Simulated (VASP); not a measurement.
# CdO (Monteponite): input slips in a relaxation and what they do, part 2 of 2

Aim: see how common mistakes in a VASP relaxation show up, on CdO (Monteponite). The starting structure is a measured crystal structure from the Crystallography Open Database. The first relaxation on each setting starts from this cell expanded by 3 % in volume.

VASP 6.6.1.

Results so far: reference 13.04 Å³ an atom; a loose energy criterion for the relaxation 13.04 Å³ an atom.

## (5) Relaxation with a smearing far too wide

Level of this step: PBEsol; plane waves and PAW (Cd, O) (VASP).

A slip made on purpose: a smearing far too wide. Against step 2 the input has SIGMA = 2 (also changed: NELM).

INCAR reads:

```
SYSTEM = CdO
PREC = Accurate
ENCUT = 520
EDIFF = 1E-06
NELM = 60
ISMEAR = 0
SIGMA = 2
LREAL = .FALSE.
ALGO = Normal
GGA = PS
NBANDS = 15
LORBIT = 11
LWAVE = .FALSE.
LCHARG = .FALSE.
KPAR = 4
IBRION = 2
NSW = 50
ISIF = 3
EDIFFG = -0.006
```

POSCAR reads:

```
CdO
1.0
    0.0000000000      2.3708955712      2.3708955712
    2.3708955712      0.0000000000      2.3708955712
    2.3708955712      2.3708955712      0.0000000000
Cd O
1 1
Direct
    0.0000000000      0.0000000000      0.0000000000
    0.5000000000      0.5000000000      0.5000000000
```

KPOINTS reads:

```
Automatic mesh
0
Gamma
12 12 12
0 0 0
```

Potentials, in the order of the species: Cd and O (PBE family, release 64).

The run is started by

```bash
> mpirun -np 4 vasp_std
```

The program printed:

```text
[... set-up lines as in an earlier step ...]
 entering main loop
       N       E                     dE             d eps       ncg     rms          rms(c)
DAV:   1     0.113494886769E+03    0.11349E+03   -0.10474E+04  2288   0.122E+03
DAV:   2    -0.668304028597E+01   -0.12018E+03   -0.11012E+03  2468   0.298E+02
DAV:   3    -0.101976602121E+02   -0.35146E+01   -0.35045E+01  2559   0.563E+01
DAV:   4    -0.102059216569E+02   -0.82614E-02   -0.82613E-02  2608   0.270E+00
[...]
DAV:  11    -0.870201719553E+01   -0.20346E-04   -0.38338E-05  2713   0.566E-02    0.952E-03
DAV:  12    -0.870201600523E+01    0.11903E-05   -0.28418E-06  2190   0.222E-02    0.340E-03
DAV:  13    -0.870201590502E+01    0.10021E-06   -0.23166E-07  1339   0.492E-03
   1 F= -.87020159E+01 E0= -.84022642E+01  d E =-.870202E+01
[...]
N       E                     dE             d eps       ncg     rms          rms(c)
DAV:   1    -0.870340249269E+01   -0.13865E-02   -0.25171E-02  2300   0.214E+00    0.264E-01
[...]
DAV:   4    -0.870203916295E+01    0.10804E-04   -0.23531E-05  2307   0.474E-02    0.505E-02
DAV:   5    -0.870203666317E+01    0.24998E-05   -0.29703E-06  2279   0.201E-02    0.440E-03
DAV:   6    -0.870203696953E+01   -0.30636E-06   -0.40087E-07  1157   0.655E-03
   2 F= -.87020370E+01 E0= -.84041658E+01  d E =-.210645E-04
 trial-energy change:   -0.000021  1 .order   -0.000026   -0.000107    0.000056
 step:   0.6175(harm=  0.6578)  dis= 0.00000  next Energy=    -8.702048 (dE=-0.320E-04)
[...]
N       E                     dE             d eps       ncg     rms          rms(c)
DAV:   1    -0.870224841573E+01   -0.21175E-03   -0.36953E-03  2286   0.822E-01    0.101E-01
DAV:   2    -0.870206812026E+01    0.18030E-03   -0.41989E-04  2300   0.271E-01    0.322E-02
DAV:   3    -0.870205204118E+01    0.16079E-04   -0.33682E-05  2496   0.107E-01    0.337E-02
DAV:   4    -0.870204964736E+01    0.23938E-05   -0.34527E-06  2109   0.181E-02    0.197E-02
DAV:   5    -0.870204819561E+01    0.14517E-05   -0.42070E-07  1654   0.771E-03    0.170E-03
DAV:   6    -0.870204810740E+01    0.88212E-07   -0.77753E-08  1164   0.291E-03
   3 F= -.87020481E+01 E0= -.84034676E+01  d E =-.322024E-04
[...]
reached required accuracy - stopping structural energy minimisation
```

Wall time 15 s (4 MPI ranks of Intel Xeon 6975P-C (Granite Rapids), shared host); peak memory 0.7 GiB.

Parts of OUTCAR (step 5):

```text
  Total        0.0001131      0.0001131      0.0001131      0.0000000     -0.0000000     -0.0000000
  in kB        0.0068092      0.0068092      0.0068092      0.0000000     -0.0000000     -0.0000000
  external PRESSURE =       0.0068092 kB  Pullay stress =       0.0000000 kB

 POSITION                                       TOTAL-FORCE (eV/Angst)
 -----------------------------------------------------------------------------------
      0.00000      0.00000      0.00000        -0.000000      0.000000     -0.000000
      2.36954      2.36954      2.36954         0.000000     -0.000000      0.000000
 -----------------------------------------------------------------------------------
    total drift:                                0.000000      0.000000      0.000000

  FREE ENERGIE OF THE ION-ELECTRON SYSTEM (eV)
  ---------------------------------------------------
  free  energy   TOTEN  =        -8.7020481074 eV

  energy  without entropy=       -8.1048870950  energy(sigma->0) =       -8.40346760

[... 2 parts as in an earlier step ...]

[... 2 further parts left out ...]
[key lines of the parts left out:]
E-fermi :   3.2119
```

With a smearing far too wide the cell ends at 13.304 Å³ an atom, +2.05 % from the reference.

## (6) Relaxation with an ionic step far too long

A slip made on purpose: an ionic step far too long. Against step 2 the input has IBRION = 1 and POTIM = 2 (also changed: NELM and NSW).

INCAR, as its differences from that of step 5:

```diff
@@ -6,3 +6,3 @@
 ISMEAR = 0
-SIGMA = 2
+SIGMA = 0.05
 LREAL = .FALSE.
@@ -15,5 +15,6 @@
 KPAR = 4
-IBRION = 2
-NSW = 50
+IBRION = 1
+NSW = 30
 ISIF = 3
 EDIFFG = -0.006
+POTIM = 2
```

POSCAR is that of step 5.

KPOINTS is that of step 5.

The run is started by

```bash
> mpirun -np 4 vasp_std
```

The program printed:

```text
[... set-up lines as in an earlier step ...]
 entering main loop
       N       E                     dE             d eps       ncg     rms          rms(c)
[... 13 cycles as in an earlier step ...]
   1 F= -.84989010E+01 E0= -.84988575E+01  d E =-.849890E+01
[...]
2 F= -.82834903E+01 E0= -.82834493E+01  d E =0.215411E+00
[...]
3 F= -.85044320E+01 E0= -.85043889E+01  d E =-.220942E+00
[...]
4 F= -.85045457E+01 E0= -.85045027E+01  d E =-.113682E-03
 BRION: g(F)=  0.608E-59 g(S)=  0.401E-04 retain N=  1 mean eig= 0.15
 eig:   0.149
 reached required accuracy - stopping structural energy minimisation
```

It took 22 s on 4 MPI ranks; peak memory 0.7 GiB; 82 s of CPU time.

From OUTCAR (step 6):

```text
  Total       -0.0117639     -0.0117639     -0.0117639      0.0000000      0.0000000      0.0000000
  in kB       -0.7225801     -0.7225801     -0.7225801      0.0000000      0.0000000      0.0000000
  external PRESSURE =      -0.7225801 kB  Pullay stress =       0.0000000 kB

 POSITION                                       TOTAL-FORCE (eV/Angst)
 -----------------------------------------------------------------------------------
      0.00000      0.00000      0.00000         0.000000      0.000000     -0.000000
      2.35387      2.35387      2.35387        -0.000000      0.000000      0.000000
 -----------------------------------------------------------------------------------
    total drift:                                0.000000      0.000000      0.000000

  FREE ENERGIE OF THE ION-ELECTRON SYSTEM (eV)
  ---------------------------------------------------
  free  energy   TOTEN  =        -8.5045456960 eV

  energy  without entropy=       -8.5044596486  energy(sigma->0) =       -8.50450267

[... 2 parts as in an earlier step ...]

[... 2 further parts left out ...]
[key lines of the parts left out:]
E-fermi :   1.8820
```

With an ionic step far too long the cell ends at 13.042 Å³ an atom, +0.04 % from the reference.

## (7) Comparison

```
                                        run          ended  volume (Å³/atom)  change (%)  pressure left (GPa)  core minutes
                                  reference      converged            13.037           -                -0.03          1.73
a loose energy criterion for the relaxation      converged            13.037         0.0                -0.02          1.23
                   too few electronic steps  not converged                 -           -                    -          2.67
                    a smearing far too wide      converged            13.304        2.05                  0.0           1.0
                 an ionic step far too long      converged            13.042        0.04                -0.07          1.47
```

Core minutes are wall time times ranks, summed over the relaxations behind a row (those for a bulk modulus apart), on shared hosts.

## (8) Results

```json
{
  "volume of the reference": "13.04 Å³/atom",
  "volume against the reference, a loose energy criterion for the relaxation": "+0.00 %",
  "volume against the reference, a smearing far too wide": "+2.05 %",
  "volume against the reference, an ionic step far too long": "+0.04 %",
  "run with too few electronic steps": "not converged"
}
```

The run with too few electronic steps didn't converge. Finished, but with signs in the output that stand out against the reference: a smearing far too wide, with the volume changed by +2.0 % (signs: -0.2 GPa at the first ionic step (of the first relaxations, not shown; reference: -3.1 GPa) and a large entropy term in the energy); an ionic step far too long, with the volume changed by less than 0.1 % (signs: an energy that rises by up to 0.1 eV an atom on the way). Little came of a loose energy criterion for the relaxation in this material. The reference was restarted once and the runs with a slip weren't, so their cells may not have settled fully. Further runs on this material are not shown.

[Lines on the potential files, build, host, timing and source positions are cut from VASP's logs without a mark.]

[Logs are printed without paths, hosts, clocks, repeated set-up lines and the standing remarks that a program may print on its own settings, such as how far it seeks lower states.]

[Hosts, paths, dates, database ids (printed as entryN), source tags and the programs' standing remarks are cut or masked in the printed files.]
